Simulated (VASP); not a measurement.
# NbRh (Cm) in VASP: electric field gradients with r2SCAN

Aim: the electric field gradients of NbRh with r2SCAN.

All numbers are computed with VASP 6.6.1; they aren't measurements. Logs are shortened: lines on timing, memory, paths and dates and some standing lists are left out, and cuts for length are marked.

### Step 1. The cell of the first run

It takes space group Cm (No. 8, monoclinic). The conventional cell has a = 4.019 Å, b = 4.019 Å, c = 3.809 Å, α = 90.00°, β = 90.00°, γ = 90.00°. Nb (site symmetry m) has 3 Rh at 1.77 to 2.46 Å within 2.5 Å. Within 2.5 Å of Rh (site symmetry m) lie 3 Nb at 1.77 to 2.46 Å.

### Step 2. Electric field gradients, r2SCAN (shortest bond scaled by 0.64)

Input file POSCAR:

```
NbRh
1.0
    2.8420000000      0.0000000000      0.0000000000
    0.0000000000      2.8420000000      0.0000000000
    0.0000000000      0.0000000000      3.8090000000
Nb Rh
1 1
Direct
   -0.0900000000     -0.0900000000     -0.0900000000
    0.5900000000      0.5900000000      0.5900000000
```

Input file INCAR.step1:

```
SYSTEM = NbRh
PREC = Accurate
ENCUT = 510
ISMEAR = -1
SIGMA = 0.05
LREAL = .False.
LASPH = .True.
NELM = 120
NBANDS = 22
GGA = PE
ALGO = Normal
EDIFF = 1E-5
LWAVE = .True.
LCHARG = .False.
GGA_COMPAT = .False.
```

Input file INCAR.step2:

```
SYSTEM = NbRh
PREC = Accurate
ENCUT = 510
EDIFF = 1E-8
ISMEAR = -1
SIGMA = 0.05
LREAL = .False.
LASPH = .True.
NELM = 120
ALGO = Normal
ISIF = 2
LWAVE = .False.
LCHARG = .False.
METAGGA = R2SCAN
LMIXTAU = .True.
LEFG = .True.
NBANDS = 22
ISTART = 1
GGA_COMPAT = .False.
```

Input file KPOINTS:

```
Automatic mesh
0
Gamma
  11 11 8
  0 0 0
```

Potentials or basis: VASP PAW PBE potentials, release 64 (Nb_sv, Rh_sv_GW).

On the command line:

```sh
> cat potpaw_PBE.64/Nb_sv/POTCAR potpaw_PBE.64/Rh_sv_GW/POTCAR > POTCAR
> cp INCAR.step1 INCAR
> mpirun -np 1 vasp_std > vasp.out
> cp INCAR.step2 INCAR
> mpirun -np 1 vasp_std > vasp.out
```

OUTCAR:

```text
SYSTEM = NbRh
   PREC = Accurate
   ENCUT = 510
   EDIFF = 1E-8
   ISMEAR = -1
   LREAL = .False.
   LASPH = .True.
   NELM = 120
   ISIF = 2
   METAGGA = R2SCAN
   ISTART = 1

 ion  position               nearest neighbor table
   1  0.910  0.910  0.910-   2 1.77   2 2.46   2 2.46
   2  0.590  0.590  0.590-   1 1.77   1 2.46   1 2.46

  LATTYP: Found a simple tetragonal cell.
 ALAT       =     2.8420000000
 C/A-ratio  =     1.3402533427

  Lattice vectors:

 A1 = (   2.8420000000,   0.0000000000,   0.0000000000)
 A2 = (   0.0000000000,   2.8420000000,   0.0000000000)
 A3 = (   0.0000000000,   0.0000000000,   3.8090000000)

Analysis of symmetry for initial positions (statically):
=====================================================================
 Subroutine PRICEL returns:
 Original cell was already a primitive cell.

 Routine SETGRP: Setting up the symmetry group for a
 simple tetragonal supercell.

 Subroutine GETGRP returns: Found  2 space group operations
 (whereof  2 operations were pure point group operations)
 out of a pool of 16 trial point group operations.

The static configuration has the point symmetry C_1h.

Analysis of symmetry for dynamics (positions and initial velocities):
=====================================================================
 Subroutine PRICEL returns:
 Original cell was already a primitive cell.

 Routine SETGRP: Setting up the symmetry group for a
 simple tetragonal supercell.

 Subroutine GETGRP returns: Found  2 space group operations
 (whereof  2 operations were pure point group operations)
 out of a pool of 16 trial point group operations.

The dynamic configuration has the point symmetry C_1h.

 Subroutine INISYM returns: Found  2 space group operations
 (whereof  2 operations are pure point group operations),
 and found     1 'primitive' translations

----------------------------------------------------------------------------------------

                                     Primitive cell

  volume of cell :      30.7652

  direct lattice vectors                    reciprocal lattice vectors
     2.842000000  0.000000000  0.000000000     0.351864884  0.000000000  0.000000000
     0.000000000  2.842000000  0.000000000     0.000000000  0.351864884  0.000000000
     0.000000000  0.000000000  3.809000000     0.000000000  0.000000000  0.262536099

  length of vectors
     2.842000000  2.842000000  3.809000000     0.351864884  0.351864884  0.262536099

  position of ions in fractional coordinates (direct lattice)
     0.910000000  0.910000000  0.910000000
     0.590000000  0.590000000  0.590000000

  ion indices of the primitive-cell ions
   primitive index   ion index
                 1           1
                 2           2

----------------------------------------------------------------------------------------

 KPOINTS: Automatic mesh

Automatic generation of k-mesh.
 Grid dimensions read from file:
 generate k-points for:   11   11    8

 Generating k-lattice:

  Cartesian coordinates                     Fractional coordinates (reciprocal lattice)
     0.031987717  0.000000000  0.000000000     0.090909091  0.000000000  0.000000000
     0.000000000  0.031987717  0.000000000     0.000000000  0.090909091  0.000000000
     0.000000000  0.000000000  0.032817012     0.000000000  0.000000000  0.125000000

  Length of vectors
     0.031987717  0.031987717  0.032817012

  Shift w.r.t. Gamma in fractional coordinates (k-lattice)
     0.000000000  0.000000000  0.000000000

 Subroutine IBZKPT returns following result:
 ===========================================

 Found    270 irreducible k-points:

 Following reciprocal coordinates:
            Coordinates               Weight
  0.000000  0.000000  0.000000      1.000000
  0.090909  0.000000  0.000000      4.000000
  0.181818  0.000000  0.000000      4.000000
  0.272727  0.000000  0.000000      4.000000
  0.363636  0.000000  0.000000      4.000000
  0.454545  0.000000  0.000000      4.000000
[... 16 lines left out ...]
  0.454545  0.181818  0.000000      4.000000
 -0.181818  0.454545  0.000000      4.000000
 [... further k-points ...]
   k-points           NKPTS =    270   k-points in BZ     NKDIM =    270   number of bands    NBANDS=     22
   number of dos      NEDOS =    301   number of ions     NIONS =      2
   total plane-waves  NPLWV =  16128
   dimension x,y,z NGX =    24 NGY =   24 NGZ =   28
   dimension x,y,z NGXF=    48 NGYF=   48 NGZF=   56
   ions per type =               1   1
   NGX,Y,Z   is equivalent  to a cutoff of  14.04, 14.04, 12.22 a.u.
   NGXF,Y,Z  is equivalent  to a cutoff of  28.08, 28.08, 24.44 a.u.
 SYSTEM =  NbRh
   PREC   = accura    normal or accurate (medium, high low for compatibility)
   ISTART =      1    job   : 0-new  1-cont  2-samecut
   ICHARG =      0    charge: 1-file 2-atom 10-const
   ISPIN  =      1    spin polarized calculation?
   LNONCOLLINEAR =      F non collinear calculations
   LSORBIT =      F    spin-orbit coupling
   LASPH  =      T    aspherical Exc in radial PAW
   ENCUT  =  510.0 eV  37.48 Ry    6.12 a.u.   5.23  5.23  7.01*2*pi/ulx,y,z
   NELM   =    120;   NELMIN=  2; NELMDL=  0     # of ELM steps
   EDIFF  = 0.1E-07   stopping-criterion for ELM
   LREAL  =      F    real-space projection
   EDIFFG = 0.1E-06   stopping-criterion for IOM
   NSW    =      0    number of steps for IOM
   IBRION =     -1    ionic relax: 0-MD 1-quasi-New 2-CG
   NFREE  =      0    steps in history (QN), initial steepest desc. (CG)
   ISIF   =      2    stress and relaxation
   ISYM   =      2    0-nonsym 1-usesym 2-fastsym
   POTIM  = 0.5000    time-step for ionic-motion
   TEBEG  =    0.0;   TEEND  =   0.0 temperature during run
   PSTRESS=    0.0 pullay stress
   NELECT =      30.0000    total number of electrons
   NUPDOWN=      -1.0000    fix difference up-down
   EMIN   =  10.00;   EMAX   =-10.00  energy-range for DOS
   EFERMI =   0.00;   METHOD = LEGACY
   ISMEAR =    -1;   SIGMA  =   0.05  broadening in eV -4-tet -1-fermi 0-gaus
   EFERMI_NEDOS =   21; number of points for ismear=-14 and -15
   IALGO  =     38    algorithm
   IMIX   =      4    mixing-type and parameters
     AMIX     =   0.40;   BMIX     =  1.00
     AMIX_MAG =   1.60;   BMIX_MAG =  1.00
  volume/ion in A,a.u.               =      15.38       103.81
  Fermi-wavevector in a.u.,A,eV,Ry     =   1.623412  3.067805 35.857719  2.635468
  Thomas-Fermi vector in A             =   2.716867
   LORBIT       =      0    0 simple, 1 ext, 2 COOP (PROOUT), +10 PAW based schemes
   METAGGA = R2SCAN    functional components
   LHFCALC =     F    Hartree Fock is set to
   AEXX    =    0.0000 exact exchange contribution
   IVDW    =     0    specifies the selected vdW correction
   LEPSILON=     F    determine dielectric tensor
   LRPA    =     F    only Hartree local field effects (RPA)
 non-spin polarized calculation
  energy-cutoff  :      510.00
  volume of cell :       30.77
 maximum number of plane-waves:       823
 NGX is ok and might be reduce to    24
   NGX = 11   NGY = 11   NGZ = 15

 number of electron      30.0000000 magnetization

 Free energy of the ion-electron system (eV)
  ---------------------------------------------------
  ext. energy  EPLUGINS =         0.00000000
  ---------------------------------------------------
  free energy    TOTEN  =       -41.78664155 eV

  energy without entropy =      -41.76923873  energy(sigma->0) =      -41.77794014

 E-fermi :  12.4030     XC(G=0): -14.1175

 val. band max:       12.4003715639   @ k =   0.0909  -0.2727   0.1250
 cond. band min:      12.4031149595   @ k =  -0.2727  -0.0909   0.3750
 fundamental gap:      0.0027433956
 Fermi energy:        12.4030447983

 k-point     1 :       0.0000    0.0000    0.0000
  band No.  band energies     occupation
      1     -70.5007      2.00000
      2     -45.7876      2.00000
      3     -38.2200      2.00000
      4     -37.1682      2.00000
      5     -37.0944      2.00000
      6     -20.2400      2.00000
[... 14 lines left out ...]
     21      23.5588      0.00000
     22      27.2960      0.00000

 k-point     2 :       0.0909    0.0000    0.0000
  band No.  band energies     occupation
      1     -70.4984      2.00000
      2     -45.7817      2.00000
      3     -38.2248      2.00000
      4     -37.1780      2.00000
      5     -37.0975      2.00000
      6     -20.2360      2.00000
[... 14 lines left out ...]
     21      23.5135      0.00000
     22      25.8717      0.00000

 k-point     3 :       0.1818    0.0000    0.0000
  band No.  band energies     occupation
      1     -70.4921      2.00000
      2     -45.7665      2.00000
      3     -38.2376      2.00000
      4     -37.2131      2.00000
      5     -37.1007      2.00000
      6     -20.2728      2.00000
[... 14 lines left out ...]
     21      23.2822      0.00000
     22      23.9193      0.00000

 k-point     4 :       0.2727    0.0000    0.0000
  band No.  band energies     occupation
      1     -70.4840      2.00000
      2     -45.7467      2.00000
      3     -38.2520      2.00000
      4     -37.2682      2.00000
      5     -37.0988      2.00000
      6     -20.4858      2.00000
[... 14 lines left out ...]
     21      22.5812      0.00000
     22      23.7667      0.00000

 k-point     5 :       0.3636    0.0000    0.0000
  band No.  band energies     occupation
      1     -70.4764      2.00000
      2     -45.7288      2.00000
      3     -38.2617      2.00000
      4     -37.3230      2.00000
      5     -37.0942      2.00000
      6     -20.6963      2.00000
[... 417 lines left out ...]
 k-point    22 :      -0.1818    0.3636    0.0000
  band No.  band energies     occupation
      1     -70.4682      2.00000
      2     -45.6977      2.00000
      3     -38.2965      2.00000
      4     -37.3292      2.00000
      5     -37.1391      2.00000
      6     -20.6718      2.00000
[... 14 lines left out ...]
     21      23.1874      0.00000
     22      24.5983      0.00000

 k-point    23 :       0.4545    0.1818    0.0000
  band No.  band energies     occupation
      1     -70.4638      2.00000
      2     -45.6890      2.00000
      3     -38.2883      2.00000
      4     -37.3755      2.00000
      5     -37.1338      2.00000
      6     -20.7828      2.00000
[... 14 lines left out ...]
     21      23.3628      0.00000
     22      25.1971      0.00000

 k-point    24 :      -0.1818    0.4545    0.0000
  band No.  band energies     occupation
      1     -70.4638      2.00000
      2     -45.6872      2.00000
      3     -38.2961      2.00000
      4     -37.3686      2.00000
      5     -37.1357      2.00000
      6     -20.7858      2.00000
[... 14 lines left out ...]
     21      23.1130      0.00000
     22      25.1598      0.00000

 [... further k-points ...]

------------------------ aborting loop because EDIFF is reached ----------------------------------------

  FORCE on cell =-STRESS in cart. coord.  units (eV):
  Direction    XX          YY          ZZ          XY          YZ          ZX
  --------------------------------------------------------------------------------------
  -------------------------------------------------------------------------------------
  Total       22.6237166     22.6237166     23.9593532      8.7268654     14.5867542     14.5867530
  in kB     1178.1902244   1178.1902244   1247.7470493    454.4747300    759.6440248    759.6439638
  external PRESSURE =    1201.3758327 kB  Pullay stress =       0.0000000 kB

 VOLUME and BASIS-vectors are now :
 -----------------------------------------------------------------------------
  energy-cutoff  :      510.00
  volume of cell :       30.77
      direct lattice vectors                 reciprocal lattice vectors
     2.842000000  0.000000000  0.000000000     0.351864884  0.000000000  0.000000000
     0.000000000  2.842000000  0.000000000     0.000000000  0.351864884  0.000000000
     0.000000000  0.000000000  3.809000000     0.000000000  0.000000000  0.262536099

 POSITION                                       TOTAL-FORCE (eV/Angst)
 -----------------------------------------------------------------------------------
      2.58622      2.58622      3.46619        12.863359     12.863359     20.409603
      1.67678      1.67678      2.24731       -12.863359    -12.863359    -20.409603
 -----------------------------------------------------------------------------------
    total drift:                               -0.000532     -0.000532     -0.000082

  FREE ENERGIE OF THE ION-ELECTRON SYSTEM (eV)
  ---------------------------------------------------
  free  energy   TOTEN  =       -41.7866415463 eV

  energy  without entropy=      -41.7692387266  energy(sigma->0) =      -41.77794014

 Electric field gradients (V/A^2)
---------------------------------------------------------------------
 ion       V_xx      V_yy      V_zz      V_xy      V_xz      V_yz
---------------------------------------------------------------------
   1      -2.831    -2.831     5.662    75.751   107.580   107.580
   2      -9.857    -9.857    19.713    85.954   210.526   210.526
---------------------------------------------------------------------

 Electric field gradients after diagonalization (V/A^2)
 (convention: |V_zz| > |V_xx| > |V_yy|)
----------------------------------------------------------------------
 ion       V_xx      V_yy      V_zz     asymmetry (V_yy - V_xx)/ V_zz
----------------------------------------------------------------------
   1    -116.523   -78.582   195.105       0.194
   2    -251.155   -95.811   346.966       0.448
----------------------------------------------------------------------

           NMR quadrupolar parameters

 Cq : quadrupolar parameter    Cq=e*Q*V_zz/h
 eta: asymmetry parameters     (V_yy - V_xx)/ V_zz
 Q  : nuclear electric quadrupole moment in mb (millibarn)
----------------------------------------------------------------------
 ion       Cq(MHz)       eta       Q (mb)
----------------------------------------------------------------------
   1       0.472       0.194       1.000
   2       0.839       0.448       1.000
----------------------------------------------------------------------
```

It took 8.8 min on 1 thread of Intel Xeon Platinum 8375C at 2.90GHz (Ice Lake), shared host; peak memory 0.34 GiB.

Results:

| Property | Result |
| --- | --- |
| Free energy | -41.7866 eV |
| Pressure | 120.1 GPa |
| Largest force | 27.340 eV/Å |
| Band gap on the k mesh | zero (bands 15 and 16 overlap by 1.44 eV) |
| Largest electric field gradient by atom | Nb +195.1; Rh +347.0 V/Å² |

Forces on the atoms (eV/Å):
```
Nb   12.863  12.863  20.410
Rh  -12.863 -12.863 -20.410
```

Stress tensor (GPa, compression positive):
```
117.82  45.45  75.96
 45.45 117.82  75.96
 75.96  75.96 124.77
```

Electric field gradients, principal values (V/Å²):
```
atom    least    middle  greatest (by size)
1 Nb  -78.582  -116.523             195.105
2 Rh  -95.811  -251.155             346.966
```

Caveat: the cell differs from its parent crystal (shortest bond scaled by 0.64); atoms lie so close that the PAW spheres overlap strongly, which falsifies energies and pressures; the stress differs along the axes, from 118 to 125 GPa; without QUAD_EFG the Cq values of the log hold for a quadrupole moment of 1 mb, not for the nuclei; the PAW data sets were made with another functional, which shifts forces and pressure a little.
